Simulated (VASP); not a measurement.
# Lattice of Zr2Ni across functionals and dispersion corrections

How close do the usual functionals, with and without dispersion, come to the cell of Zr2Ni? The levels: PBEsol, LDA, PBE, r2SCAN and PBEsol + D3(BJ). The start is a cell from a database of measured crystal structures.

Calculated with VASP 6.6.1; PBEsol, spin-polarised from a ferromagnetic start; plane waves and PAW (Zr_sv, Ni), in the first sound run; inputs show where later runs differ.

## Step 1: Set-up

Before any relaxation, the start is as follows. Symmetry: I4/mcm, No. 140, tetragonal system. Conventional cell: a = 6.487 Å, b = 6.487 Å, c = 5.266 Å, α = 90.00°, β = 90.00°, γ = 90.00°. Nearest to Zr lie 4 Ni at 2.76 Å and 3 Zr at 3.01 to 3.07 Å. Nearest to Ni lie 2 Ni at 2.63 Å and 8 Zr at 2.76 Å. Farther neighbours are not listed.

Structure file:

```
Zr Ni
1.0
    -3.24375    3.24375    2.63280
     3.24375   -3.24375    2.63280
     3.24375    3.24375   -2.63280
Zr Ni
4 2
Direct
  0.66410 0.16410 0.82820
  0.16410 0.33590 0.50000
  0.33590 0.83590 0.17180
  0.83590 0.66410 0.50000
  0.25000 0.25000 0.00000
  0.75000 0.75000 0.00000
```

## Step 2: Relaxation with PBEsol

Properties are meant for the cell that this level of theory prefers, so cell and atoms are relaxed first (ISIF = 3) until forces and stress are small; EDIFFG sets the threshold. PBEsol restores the gradient expansion of exchange and is tuned for the cells of solids.

Input file INCAR:

```
SYSTEM = Zr2Ni
PREC = Accurate
ENCUT = 520
EDIFF = 1E-06
NELM = 100
ISMEAR = -1
SIGMA = 0.05
LREAL = .FALSE.
ALGO = Normal
GGA = PS
NBANDS = 47
ISPIN = 2
MAGMOM = 0 0 0 0 1 1
LASPH = .TRUE.
LMAXMIX = 4
LORBIT = 11
LWAVE = .FALSE.
LCHARG = .FALSE.
KPAR = 2
IBRION = 2
NSW = 60
ISIF = 3
EDIFFG = -0.01
```

Input file POSCAR:

```
Zr2Ni
1.0
   -3.2437500000      3.2437500000      2.6328000000
    3.2437500000     -3.2437500000      2.6328000000
    3.2437500000      3.2437500000     -2.6328000000
Zr Ni
4 2
Direct
    0.6641000000      0.1641000000      0.8282000000
    0.1641000000      0.3359000000      0.5000000000
    0.3359000000      0.8359000000      0.1718000000
    0.8359000000      0.6641000000      0.5000000000
    0.2500000000      0.2500000000      0.0000000000
    0.7500000000      0.7500000000      0.0000000000
```

Input file KPOINTS:

```
Automatic mesh
0
Gamma
7 7 7
0 0 0
```

Potentials, in the order of the species: Zr_sv and Ni (PBE family, release 64).

Launch:

```sh
mpirun -np 2 vasp_std
```

What it wrote:

```text
[banner, memory and clock lines left out]
running    2 mpi-ranks, on    1 nodes
 distrk:  each k-point on    1 cores,    2 groups
 distr:  one band on    1 cores,    1 groups

 POSCAR found type information on POSCAR ZrNi
 POSCAR found :  2 types and       6 ions
|                                                                             |
|               ----> ADVICE to this user running VASP <----                  |
|                                                                             |
|     You enforced a specific xc type in the INCAR file but a different       |
|     [... a line on the potential file left out ...]
|     I HOPE YOU KNOW WHAT YOU ARE DOING!                                     |
|                                                                             |

 LDA part: xc-table for (Slater+PW92), standard interpolation
 POSCAR, INCAR and KPOINTS ok, starting setup
 FFT: planning ... GRIDC
 FFT: planning ... GRID_SOFT
 FFT: planning ... GRID
 WAVECAR not read
 entering main loop
       N       E                     dE             d eps       ncg     rms          rms(c)
DAV:   1     0.830105835396E+03    0.83011E+03   -0.31977E+04  7520   0.161E+03
DAV:   2     0.352714463522E+02   -0.79483E+03   -0.76638E+03  8067   0.468E+02
DAV:   3    -0.462394041202E+02   -0.81511E+02   -0.76465E+02 10536   0.145E+02
DAV:   4    -0.550905821141E+02   -0.88512E+01   -0.87038E+01 11636   0.392E+01
DAV:   5    -0.555644912648E+02   -0.47391E+00   -0.47358E+00 11863   0.842E+00    0.350E+01
DAV:   6    -0.742200467950E+02   -0.18656E+02   -0.14351E+02  8445   0.139E+02    0.462E+01
DAV:   7    -0.520162182590E+02    0.22204E+02   -0.47045E+01 10621   0.496E+01    0.124E+01
DAV:   8    -0.514816811118E+02    0.53454E+00   -0.11296E+01 10782   0.319E+01    0.134E+01
DAV:   9    -0.507329008014E+02    0.74878E+00   -0.64738E+00 10930   0.237E+01    0.469E+00
DAV:  10    -0.506905879648E+02    0.42313E-01   -0.44685E-01 10752   0.386E+00    0.307E+00
DAV:  11    -0.506420857517E+02    0.48502E-01   -0.70187E-02 11505   0.252E+00    0.129E+00
DAV:  12    -0.506356585867E+02    0.64272E-02   -0.23192E-02 11211   0.115E+00    0.372E-01
DAV:  13    -0.506354350930E+02    0.22349E-03   -0.28910E-03 11439   0.318E-01    0.156E-01
DAV:  14    -0.506354099114E+02    0.25182E-04   -0.26881E-04 11112   0.137E-01    0.417E-02
DAV:  15    -0.506354044887E+02    0.54227E-05   -0.61112E-05  9838   0.356E-02    0.277E-02
DAV:  16    -0.506354027254E+02    0.17633E-05   -0.57241E-06  8049   0.173E-02    0.202E-02
DAV:  17    -0.506354001436E+02    0.25818E-05   -0.79629E-06  7752   0.291E-02    0.358E-03
DAV:  18    -0.506354001378E+02    0.57307E-08   -0.62517E-07  5146   0.598E-03
   1 F= -.50635400E+02 E0= -.50606632E+02  d E =-.506354E+02  mag=     0.0000
 curvature:   0.00 expect dE= 0.000E+00 dE for cont linesearch  0.000E+00
 trial: gam= 0.00000 g(F)=  0.421E-04 g(S)=  0.283E+00 ort = 0.000E+00 (trialstep = 0.100E+01)
 search vector abs. value=  0.283E+00
 bond charge predicted
       N       E                     dE             d eps       ncg     rms          rms(c)
DAV:   1    -0.579845903669E+02   -0.73492E+01   -0.12589E+02  8805   0.892E+01    0.362E+01
DAV:   2    -0.872532048024E+02   -0.29269E+02   -0.21324E+02  8678   0.188E+02    0.623E+01
DAV:   3    -0.550297235062E+02    0.32223E+02   -0.68781E+01 10352   0.570E+01    0.164E+01
DAV:   4    -0.504319009617E+02    0.45978E+01   -0.13313E+01 11571   0.345E+01    0.595E+00
DAV:   5    -0.505906697196E+02   -0.15877E+00   -0.39300E+00 11270   0.108E+01    0.534E+00
DAV:   6    -0.506037271836E+02   -0.13057E-01   -0.29354E-01 11098   0.383E+00    0.259E+00
DAV:   7    -0.506218499296E+02   -0.18123E-01   -0.22195E-01 12618   0.298E+00    0.373E-01
DAV:   8    -0.506238052447E+02   -0.19553E-02   -0.26543E-02 10340   0.701E-01    0.299E-01
DAV:   9    -0.506243293321E+02   -0.52409E-03   -0.15897E-03 10841   0.284E-01    0.140E-01
DAV:  10    -0.506243601846E+02   -0.30853E-04   -0.21825E-04 11435   0.141E-01    0.564E-02
DAV:  11    -0.506243682104E+02   -0.80258E-05   -0.33310E-05 10919   0.277E-02    0.300E-02
DAV:  12    -0.506243742848E+02   -0.60744E-05   -0.81561E-06  9634   0.199E-02    0.109E-02
DAV:  13    -0.506243732916E+02    0.99323E-06   -0.20022E-06  5880   0.169E-02
   2 F= -.50624373E+02 E0= -.50597568E+02  d E =0.110268E-01  mag=     0.0000
[...]
3 F= -.50706275E+02 E0= -.50678525E+02  d E =-.708745E-01  mag=    -0.0000
[...]
4 F= -.50706221E+02 E0= -.50678453E+02  d E =-.708210E-01  mag=     0.0000
[...]
5 F= -.50708139E+02 E0= -.50680134E+02  d E =-.191802E-02  mag=     0.0000
[...]
6 F= -.50710103E+02 E0= -.50681913E+02  d E =-.388195E-02  mag=     0.0000
[...]
7 F= -.50710331E+02 E0= -.50682147E+02  d E =-.410966E-02  mag=     0.0000
[...]
8 F= -.50710319E+02 E0= -.50682126E+02  d E =0.121931E-04  mag=     0.0000
 trial-energy change:    0.000012  1 .order    0.000029   -0.000208    0.000266
 step:   0.6711(harm=  0.5977)  dis= 0.00026  next Energy=   -50.710384 (dE=-0.532E-04)
 bond charge predicted
       N       E                     dE             d eps       ncg     rms          rms(c)
DAV:   1    -0.507117600807E+02   -0.14422E-02   -0.27838E-02  8644   0.136E+00    0.430E-01
DAV:   2    -0.507203282693E+02   -0.85682E-02   -0.40983E-02  9736   0.221E+00    0.106E+00
DAV:   3    -0.507104577856E+02    0.98705E-02   -0.25954E-02 10186   0.179E+00    0.120E-01
DAV:   4    -0.507104012150E+02    0.56571E-04   -0.17446E-03  9637   0.203E-01    0.928E-02
DAV:   5    -0.507103857619E+02    0.15453E-04   -0.12698E-04 10042   0.808E-02    0.307E-02
DAV:   6    -0.507103876924E+02   -0.19305E-05   -0.23650E-05 11947   0.215E-02    0.675E-03
DAV:   7    -0.507103877766E+02   -0.84237E-07   -0.41850E-06  7984   0.880E-03
   9 F= -.50710388E+02 E0= -.50682200E+02  d E =-.569393E-04  mag=     0.0000
 curvature:  -0.30 expect dE=-0.195E-04 dE for cont linesearch -0.636E-05
 trial: gam= 0.00000 g(F)=  0.127E-04 g(S)=  0.527E-04 ort =-0.573E-04 (trialstep = 0.122E+01)
 search vector abs. value=  0.653E-04
 reached required accuracy - stopping structural energy minimisation
```

Wall time 12 min (2 MPI ranks of Intel Xeon 6975P-C (Granite Rapids), shared host); peak memory 0.96 GiB.

The logs omit lines about the potential files and the build; timing stands in the text.

From OUTCAR (step 2):

```text
ion  position               nearest neighbor table
   1  0.664  0.164  0.828-   5 2.76   6 2.76   5 2.76   6 2.76   3 3.01   3 3.07   3 3.07   2 3.39
                             4 3.39   4 3.39   2 3.39   2 3.43   4 3.43   4 3.43   2 3.43
   2  0.164  0.336  0.500-   6 2.76   5 2.76   5 2.76   6 2.76   4 3.01   4 3.07   4 3.07   1 3.39
                             3 3.39   1 3.39   3 3.39   1 3.43   3 3.43   3 3.43   1 3.43
   3  0.336  0.836  0.172-   5 2.76   6 2.76   5 2.76   6 2.76   1 3.01   1 3.07   1 3.07   4 3.39
                             2 3.39   2 3.39   4 3.39   4 3.43   2 3.43   4 3.43   2 3.43
   4  0.836  0.664  0.500-   5 2.76   6 2.76   6 2.76   5 2.76   2 3.01   2 3.07   2 3.07   1 3.39
                             3 3.39   1 3.39   3 3.39   1 3.43   3 3.43   1 3.43   3 3.43
   5  0.250  0.250  0.000-   6 2.63   6 2.63   1 2.76   3 2.76   3 2.76   4 2.76   2 2.76   4 2.76
                             1 2.76   2 2.76
   6  0.750  0.750  0.000-   5 2.63   5 2.63   1 2.76   3 2.76   4 2.76   3 2.76   4 2.76   1 2.76
                             2 2.76   2 2.76

  LATTYP: Found a body centered tetragonal cell.
 ALAT       =     6.4875000000
 C/A-ratio  =     0.8116531792

 Subroutine GETGRP returns: Found 16 space group operations
 (whereof  8 operations were pure point group operations)

The static configuration has the point symmetry C_4h.
 The point group associated with its full space group is D_4h.

 Found     40 irreducible k-points:

   k-points           NKPTS =     40   k-points in BZ     NKDIM =     40   number of bands    NBANDS=     47

   dimension x,y,z NGX =    40 NGY =   40 NGZ =   40
   dimension x,y,z NGXF=    80 NGYF=   80 NGZF=   80

   ENCUT  =  520.0 eV  38.22 Ry    6.18 a.u.   9.83  9.83  9.83*2*pi/ulx,y,z

   NELECT =      68.0000    total number of electrons

 k-points in reciprocal lattice and weights: Automatic mesh
   0.00000000  0.00000000  0.00000000       0.003
   0.14285714  0.00000000 -0.00000000       0.023
   0.28571429  0.00000000 -0.00000000       0.023
   0.42857143  0.00000000 -0.00000000       0.023
   0.14285714  0.14285714 -0.00000000       0.023
   0.28571429  0.14285714 -0.00000000       0.047
   0.42857143  0.14285714  0.00000000       0.047
  -0.42857143  0.14285714  0.00000000       0.047
  -0.28571429  0.14285714  0.00000000       0.047
[...]
-0.42857143  0.42857143  0.42857143       0.012
  -0.42857143 -0.42857143  0.42857143       0.006

 average (electrostatic) potential at core
       1 -73.2203       2 -73.2203       3 -73.2203       4 -73.2203       5 -81.6302
       6 -81.6302

 E-fermi :   9.6556

 spin component 1
 k-point     1 :       0.0000    0.0000    0.0000
  band No.  band energies     occupation
    ...
     29       8.6967      1.00000
     30       8.6967      1.00000
     31       8.7937      1.00000
     32       9.4685      0.97683
     33       9.4685      0.97683
     34       9.6710      0.42355
     35       9.7581      0.11389
     36      10.0457      0.00041
     37      10.0457      0.00041
     38      10.3187      0.00000
    ...

 k-point     2 :       0.1429    0.0000   -0.0000
  band No.  band energies     occupation
    ...
     30       8.7559      1.00000
     31       8.8269      1.00000
     32       8.9678      1.00000
     33       9.2168      0.99985
     34       9.2417      0.99975
     35       9.9523      0.00264
     36      10.2087      0.00002
     37      10.2558      0.00001
     38      10.8242      0.00000
     39      11.3107      0.00000
    ...

 k-point     3 :       0.2857    0.0000   -0.0000
  band No.  band energies     occupation
    ...
     30       8.3686      1.00000
     31       8.8901      1.00000
     32       8.9535      1.00000
     33       9.0288      1.00000
     34       9.5270      0.92892
     35      10.1317      0.00007
     36      10.1699      0.00003
     37      10.4172      0.00000
     38      10.7736      0.00000
     39      11.1008      0.00000
    ...

 k-point     4 :       0.4286    0.0000   -0.0000
  band No.  band energies     occupation
    ...
     29       7.9036      1.00000
     30       8.1477      1.00000
     31       8.9545      1.00000
     32       9.0688      0.99999
     33       9.2235      0.99982
     34       9.7020      0.28327
     35      10.0728      0.00024
     36      10.3729      0.00000
     37      10.4439      0.00000
     38      10.4932      0.00000
    ...

 k-point     5 :       0.1429    0.1429   -0.0000
  band No.  band energies     occupation
    ...
     30       8.4628      1.00000
     31       8.6919      1.00000
     32       8.7902      1.00000
     33       9.0526      0.99999
     34       9.3101      0.99900
     35      10.1690      0.00003
     36      10.4338      0.00000
     37      10.4830      0.00000
     38      10.8806      0.00000
     39      11.2014      0.00000
    ...

 k-point     6 :       0.2857    0.1429   -0.0000
  band No.  band energies     occupation
    ...
     30       8.3027      1.00000
     31       8.6176      1.00000
     32       9.0331      1.00000
     33       9.2661      0.99959
     34       9.6383      0.58552
     35      10.0355      0.00050
     36      10.2851      0.00000
     37      10.4028      0.00000
     38      10.7503      0.00000
     39      11.0174      0.00000
    ...

  Total        0.0395377      0.0395377      0.0585063      0.0000000      0.0000000      0.0000000
  in kB        0.5966145      0.5966145      0.8828466      0.0000000      0.0000000      0.0000000
  external PRESSURE =       0.6920252 kB  Pullay stress =       0.0000000 kB

  energy-cutoff  :      520.00
  volume of cell :      106.18
      direct lattice vectors                 reciprocal lattice vectors
    -3.214448436  3.214448436  2.568946386     0.000000000  0.155547681  0.194632322
     3.214448436 -3.214448436  2.568946386     0.155547681  0.000000000  0.194632322
     3.214448436  3.214448436 -2.568946386     0.155547681  0.155547681  0.000000000

 POSITION                                       TOTAL-FORCE (eV/Angst)
 -----------------------------------------------------------------------------------
      1.04806      4.26251     -0.00000        -0.005731     -0.005731     -0.000000
      2.16639      1.04806      0.00000         0.005731     -0.005731      0.000000
      2.16639     -1.04806      2.56895         0.005731      0.005731      0.000000
      1.04806      2.16639      2.56895        -0.005731      0.005731     -0.000000
      0.00000      0.00000      1.28447         0.000000      0.000000     -0.000000
      0.00000      0.00000      3.85342         0.000000      0.000000     -0.000000
 -----------------------------------------------------------------------------------
    total drift:                               -0.000000     -0.000000     -0.000000

  FREE ENERGIE OF THE ION-ELECTRON SYSTEM (eV)
  ---------------------------------------------------
  free  energy   TOTEN  =       -50.7103877766 eV

  energy  without entropy=      -50.6540119744  energy(sigma->0) =      -50.68219988

 reached required accuracy - stopping structural energy minimisation

 total charge
# of ion       s       p       d       tot
------------------------------------------
    1        2.233   5.965   1.692   9.890
    2        2.233   5.965   1.692   9.890
    3        2.233   5.965   1.692   9.890
    4        2.233   5.965   1.692   9.890
    5        0.601   0.481   8.337   9.418
    6        0.601   0.481   8.337   9.418
--------------------------------------------------
tot         10.136  24.821  23.442  58.398

 magnetization (x)
# of ion       s       p       d       tot
------------------------------------------
    1        0.000  -0.000  -0.000   0.000
    2        0.000  -0.000  -0.000   0.000
    3        0.000  -0.000  -0.000   0.000
    4        0.000  -0.000  -0.000   0.000
    5        0.000   0.000   0.000   0.000
    6        0.000   0.000   0.000   0.000
--------------------------------------------------
tot          0.000   0.000  -0.000   0.000

[... 1 further part left out ...]
```

The moments of the start collapse, so the state is non-magnetic; other starts or orders were not tried. The PAW data sets were made with PBE, which is usual practice but a small mismatch for other functionals. The run keeps the 16 symmetry operations of its start, so it cannot find a distortion of lower symmetry.

Relaxation path:

| step | energy less that of the first step (eV) | largest force (eV/Å) | pressure (GPa) | volume (Å³) |
| --- | --- | --- | --- | --- |
| 1 | 0.0000 | 0.0148 | -4.95 | 110.81 |
| 2 | 0.0110 | 0.1647 | 6.10 | 101.90 |
| 3 | -0.0709 | 0.0641 | 0.03 | 106.41 |
| 4 | -0.0708 | 0.0621 | -0.11 | 106.49 |
| 5 | -0.0727 | 0.0472 | -0.12 | 106.44 |
| 6 | -0.0747 | 0.0213 | -0.09 | 106.34 |
| 7 | -0.0749 | 0.0100 | -0.11 | 106.30 |
| 8 | -0.0749 | 0.0056 | 0.18 | 106.05 |
| 9 | -0.0750 | 0.0081 | 0.07 | 106.18 |

| conventional cell, symmetrised | before | after | change |
| --- | --- | --- | --- |
| a (Å) | 6.487 | 6.429 | -0.9 % |
| b (Å) | 6.487 | 6.429 | -0.9 % |
| c (Å) | 5.266 | 5.138 | -2.4 % |
| volume (Å³/atom) | 18.47 | 17.70 | -4.2 % |

Final coordinates:

```xyz
6
Lattice="-3.2144 3.2144 2.5689 3.2144 -3.2144 2.5689 3.2144 3.2144 -2.5689" Properties=species:S:1:pos:R:3 pbc="T T T"
Zr    1.0481    4.2625    0.0000
Zr    2.1664    1.0481    0.0000
Zr    2.1664   -1.0481    2.5689
Zr    1.0481    2.1664    2.5689
Ni    0.0000    0.0000    1.2845
Ni    0.0000    0.0000    3.8534
```

This step gave:

- electrons: 68
- bands: 47
- irreducible k-points: 40
- symmetry operations: 16
- free energy (TOTEN): -50.7104 eV
- energy at zero smearing: -50.6822 eV
- Fermi energy: 9.656 eV
- pressure: 0.06920 GPa
- metallic: yes
- SCF cycles over all ionic steps: 86

The spin moment in the PAW sphere vanishes on all atoms.

It ends with a largest force of 0.008 eV/Å and a pressure of 0.07 GPa. The volume lies -4.2 % from that of the database's start, which holds the thermal and zero-point expansion of its experiment. The conventional cell has a = 6.429 and c = 5.138 Å.

[end of part 1 of 3]

[Lines on the potential files, build, host, timing and source positions are cut from VASP's logs without a mark.]

[Logs are printed without paths, hosts, clocks, repeated set-up lines and the standing remarks that a program may print on its own settings, such as how far it seeks lower states.]

[Hosts, paths, dates, database ids (printed as entryN), source tags and the programs' standing remarks are cut or masked in the printed files.]

[A measured line is paired with the nearest computed mode of its activity, which favours agreement.]

[In band tables of VASP the shares of atoms and orbitals are scaled to a sum of 1 inside the atoms' spheres.]
